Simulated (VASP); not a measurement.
# La3Ga (Pm-3m) in VASP: further runs, part 2 of 2

VASP 6.6.1.

### Step 3. Single point, PBEsol

This run uses another cell than the first one, of 27.57 Å³/atom, 1.045 times its volume.

Contents of INCAR:

```
SYSTEM = La3Ga
PREC = Accurate ; ENCUT = 520
EDIFF = 1E-6 ; ISMEAR = 0
SIGMA = 0.05 ; LREAL = .FALSE.
LASPH = .TRUE. ; NELM = 100
ALGO = Normal ; ISIF = 2
LWAVE = .FALSE. ; LCHARG = .TRUE.
GGA = PS ; LELF = .TRUE.
LVHAR = .TRUE. ; NBANDS = 31
```

Contents of KPOINTS:

```
Automatic mesh
0
G
  5 5 5
  0 0 0
```

Contents of POSCAR:

```
La3Ga
1.0
    4.7955242737      0.0000000000      0.0000000000
    0.0000000000      4.7955242737      0.0000000000
    0.0000000000      0.0000000000      4.7955242737
La Ga
3 1
Direct
    0.0000000000      0.5000000000      0.5000000000
    0.5000000000      0.5000000000      0.0000000000
    0.5000000000      0.0000000000      0.5000000000
    0.0000000000      0.0000000000      0.0000000000
```

Potentials or basis: VASP PAW PBE potentials, release 64 (La, Ga_d).

Run with:

```console
> cat potpaw_PBE.64/La/POTCAR potpaw_PBE.64/Ga_d/POTCAR > POTCAR
> mpirun -np 1 vasp_std > vasp.out
```

OUTCAR:

```text
SYSTEM = La3Ga
   PREC = Accurate
   ENCUT = 520
   EDIFF = 1E-6
   ISMEAR = 0
   LREAL = .FALSE.
   LASPH = .TRUE.
   NELM = 100
   ISIF = 2
   GGA = PS

 ion  position               nearest neighbor table
   1  0.000  0.500  0.500-   2 3.39   3 3.39   2 3.39   3 3.39   2 3.39   3 3.39   2 3.39   3 3.39

   2  0.500  0.500  0.000-   1 3.39   3 3.39   1 3.39   3 3.39   3 3.39   3 3.39   1 3.39   1 3.39

   3  0.500  0.000  0.500-   1 3.39   2 3.39   2 3.39   1 3.39   2 3.39   2 3.39   1 3.39   1 3.39

   4  0.000  0.000  0.000-

  LATTYP: Found a simple cubic cell.
 ALAT       =     4.7955242737

  Lattice vectors:

 A1 = (   4.7955242737,   0.0000000000,   0.0000000000)
 A2 = (   0.0000000000,   4.7955242737,   0.0000000000)
 A3 = (   0.0000000000,   0.0000000000,   4.7955242737)

Analysis of symmetry for initial positions (statically):
=====================================================================
 Subroutine PRICEL returns:
 Original cell was already a primitive cell.

 Routine SETGRP: Setting up the symmetry group for a
 simple cubic supercell.

 Subroutine GETGRP returns: Found 48 space group operations
 (whereof 48 operations were pure point group operations)
 out of a pool of 48 trial point group operations.

The static configuration has the point symmetry O_h .

Analysis of symmetry for dynamics (positions and initial velocities):
=====================================================================
 Subroutine PRICEL returns:
 Original cell was already a primitive cell.

 Routine SETGRP: Setting up the symmetry group for a
 simple cubic supercell.

 Subroutine GETGRP returns: Found 48 space group operations
 (whereof 48 operations were pure point group operations)
 out of a pool of 48 trial point group operations.

The dynamic configuration has the point symmetry O_h .
[... 104 lines left out ...]
   EFERMI_NEDOS =   21; number of points for ismear=-14 and -15
   IALGO  =     38    algorithm
   IMIX   =      4    mixing-type and parameters
     AMIX     =   0.40;   BMIX     =  1.00
     AMIX_MAG =   1.60;   BMIX_MAG =  1.00
  volume/ion in A,a.u.               =      27.57       186.06
  Fermi-wavevector in a.u.,A,eV,Ry     =   1.223183  2.311480 20.356711  1.496176
  Thomas-Fermi vector in A             =   2.358303
   LORBIT       =      0    0 simple, 1 ext, 2 COOP (PROOUT), +10 PAW based schemes
   GGA     = PS    functional components
   LHFCALC =     F    Hartree Fock is set to
   AEXX    =    0.0000 exact exchange contribution
   IVDW    =     0    specifies the selected vdW correction
   LEPSILON=     F    determine dielectric tensor
   LRPA    =     F    only Hartree local field effects (RPA)
 non-spin polarized calculation
 Gauss-broadening in eV      SIGMA  =   0.05
  energy-cutoff  :      520.00
  volume of cell :      110.28
 maximum number of plane-waves:      2995
 NGX is ok and might be reduce to    36
   NGX = 17   NGY = 17   NGZ = 17

 number of electron      45.9999983 magnetization

 Free energy of the ion-electron system (eV)
  ---------------------------------------------------
  ext. energy  EPLUGINS =         0.00000000
  ---------------------------------------------------
  free energy    TOTEN  =       -20.51171804 eV

  energy without entropy =      -20.49839120  energy(sigma->0) =      -20.50505462

 E-fermi :   8.9287     XC(G=0): -10.6210

 val. band max:        8.8597501120   @ k =   0.4000   0.4000   0.2000
 cond. band min:       8.9458798177   @ k =   0.4000   0.2000   0.2000
 fundamental gap:      0.0861297057
 Fermi energy:         8.9287184668

 k-point     1 :       0.0000    0.0000    0.0000
  band No.  band energies     occupation
      1     -23.8492      2.00000
      2     -23.2605      2.00000
      3     -23.2605      2.00000
      4      -8.3562      2.00000
      5      -8.3562      2.00000
      6      -8.3562      2.00000
[... 329 lines left out ...]
     30      10.9125      0.00000
     31      10.9715      0.00000

------------------------ aborting loop because EDIFF is reached ----------------------------------------

  FORCE on cell =-STRESS in cart. coord.  units (eV):
  Direction    XX          YY          ZZ          XY          YZ          ZX
  --------------------------------------------------------------------------------------
  -------------------------------------------------------------------------------------
  Total        1.0148287      1.0148287      1.0148287      0.0000000     -0.0000000      0.0000000
  in kB       14.7433109     14.7433109     14.7433109      0.0000000     -0.0000000      0.0000000
  external PRESSURE =      14.7433109 kB  Pullay stress =       0.0000000 kB

 VOLUME and BASIS-vectors are now :
 -----------------------------------------------------------------------------
  energy-cutoff  :      520.00
  volume of cell :      110.28
      direct lattice vectors                 reciprocal lattice vectors
     4.795524274  0.000000000  0.000000000     0.208527774  0.000000000  0.000000000
     0.000000000  4.795524274  0.000000000     0.000000000  0.208527774  0.000000000
     0.000000000  0.000000000  4.795524274     0.000000000  0.000000000  0.208527774

 POSITION                                       TOTAL-FORCE (eV/Angst)
 -----------------------------------------------------------------------------------
      0.00000      2.39776      2.39776         0.000000      0.000000      0.000000
      2.39776      2.39776      0.00000         0.000000      0.000000      0.000000
      2.39776      0.00000      2.39776         0.000000      0.000000      0.000000
      0.00000      0.00000      0.00000         0.000000      0.000000      0.000000
 -----------------------------------------------------------------------------------
    total drift:                                0.000000      0.000000      0.000000

  FREE ENERGIE OF THE ION-ELECTRON SYSTEM (eV)
  ---------------------------------------------------
  free  energy   TOTEN  =       -20.5117180369 eV

  energy  without entropy=      -20.4983912013  energy(sigma->0) =      -20.50505462
```

Wall time 88 s (1 thread of Intel Xeon 8259CL, shared host); peak memory 0.22 GiB.

What came out:

* Free energy: -20.5117 eV
* Pressure: 1.5 GPa
* Band gap on the k mesh: none (metal or under the smearing width)

Levels at points of the mesh, in eV from the Fermi level:
| k point | band 21 | band 22 | band 23 | band 24 | band 25 | band 26 |
| --- | --- | --- | --- | --- | --- | --- |
| (0.00, 0.00, 0.00) | -1.25 | -1.25 | -1.23 | -1.23 | 0.80 | 0.80 |

Caveat: the PAW data sets were made with another functional, which shifts forces and pressure a little.

### Step 4. Single point, PBEsol

This run uses another cell than the first one, of 28.77 Å³/atom, 1.091 times its volume.

Contents of INCAR:

```
SYSTEM = La3Ga
  PREC = Accurate
  ENCUT = 520
  EDIFF = 1E-7
  ISMEAR = 0
  SIGMA = 0.05
  LREAL = .False.
  LASPH = .True.
  NELM = 60
  ALGO = Normal
  ISIF = 2
  LWAVE = .False.
  LCHARG = .True.
  GGA = PS
  LELF = .True.
  LVHAR = .True.
  NBANDS = 31
```

Contents of KPOINTS:

```
regular mesh
0
Gamma
  5 5 5
  0 0 0
```

Contents of POSCAR:

```
La3Ga
1.0
    4.8640410203      0.0000000000      0.0000000000
    0.0000000000      4.8640410203      0.0000000000
    0.0000000000      0.0000000000      4.8640410203
La Ga
3 1
Direct
    0.0000000000      0.5000000000      0.5000000000
    0.5000000000      0.5000000000      0.0000000000
    0.5000000000      0.0000000000      0.5000000000
    0.0000000000      0.0000000000      0.0000000000
```

Run with:

```console
> cat potpaw_PBE.64/La/POTCAR potpaw_PBE.64/Ga_d/POTCAR > POTCAR
> mpirun -np 1 vasp_std > vasp.out
```

Run time: 1.7 min. Hardware: 1 thread of Intel Xeon 8259CL, shared host; peak memory 0.23 GiB.

Results (log left out):

```
Free energy            : -20.5248 eV
Pressure               : -0.5 GPa
Band gap on the k mesh : none (metal or under the smearing width)
```

Levels at points of the mesh, in eV from the Fermi level:
```tsv
k point	band 19	band 20	band 21	band 22	band 23	band 24	band 25	band 26	band 27	band 28
(0.00, 0.00, 0.00)	-2.93	-1.16	-1.16	-1.16	-1.16	-1.16	0.77	0.77	0.77	1.56
```

Caveat: the PAW data sets were made with another functional, which shifts forces and pressure a little.

### Step 5. Single point, PBEsol

This run uses another cell than the first one, of 29.97 Å³/atom, 1.136 times its volume.

Contents of INCAR:

```
PREC     = Accurate       # precision mode
ENCUT    = 520            # plane-wave cutoff, eV
EDIFF    = 1E-7           # SCF threshold, eV
ISMEAR   = 0              # smearing method
SIGMA    = 0.05           # smearing width, eV
LREAL    = F              # projectors in reciprocal space
LASPH    = T              # aspherical terms in the spheres
NELM     = 60             # most SCF steps
ALGO     = Normal         # electronic algorithm
ISIF     = 2              # what is computed and relaxed
LWAVE    = F              # write WAVECAR
LCHARG   = F              # write CHGCAR
GGA      = PS             # functional
NBANDS   = 31             # bands
```

Contents of KPOINTS:

```
regular mesh
0
Gamma
  5 5 5
```

Contents of POSCAR:

```
La3Ga
1.0
    4.9306800000      0.0000000000      0.0000000000
    0.0000000000      4.9306800000      0.0000000000
    0.0000000000      0.0000000000      4.9306800000
La Ga
3 1
Direct
    0.0000000000      0.5000000000      0.5000000000
    0.5000000000      0.5000000000      0.0000000000
    0.5000000000      0.0000000000      0.5000000000
    0.0000000000      0.0000000000      0.0000000000
```

Run with:

```console
> cat potpaw_PBE.64/La/POTCAR potpaw_PBE.64/Ga_d/POTCAR > POTCAR
> mpirun -np 1 vasp_std > vasp.out
```

It took 2.1 min on 1 thread of Intel Xeon 8259CL, shared host; peak memory 0.26 GiB.

It converged, with:

```
Free energy            : -20.4831 eV
Pressure               : -2.2 GPa
Band gap on the k mesh : none (metal or under the smearing width)
```

Levels at points of the mesh, in eV from the Fermi level:
```csv
k point,band 20,band 21,band 22,band 23,band 24,band 25,band 26,band 27
"(0.00, 0.00, 0.00)",-1.10,-1.10,-1.08,-1.08,-1.08,0.74,0.74,0.74
```

Caveat: the PAW data sets were made with another functional, which shifts forces and pressure a little. The run has no spin-orbit coupling, so splittings on La are missing.

### Step 6. Summary

| cell | gap on the mesh (eV) | pressure (GPa) |
| --- | --- | --- |
| Pm-3m, 26.37 Å³/atom | none | 3.9 |
| Pm-3m, 27.57 Å³/atom | none | 1.5 |
| Pm-3m, 28.77 Å³/atom | none | -0.5 |
| Pm-3m, 29.97 Å³/atom | none | -2.2 |

Alike in all rows: task single point; level PBEsol; potentials or basis VASP PAW PBE potentials, release 64 (La, Ga_d); no spin polarisation; k mesh 5 × 5 × 5; cutoff (eV) 520; smearing gaussian 0.05 eV.

Every run on the cell as given and a fine mesh finds a metal.

Caveats: the PAW data sets were made with another functional, which shifts forces and pressure a little.

Absolute energies hang on the potentials; compare differences alone.
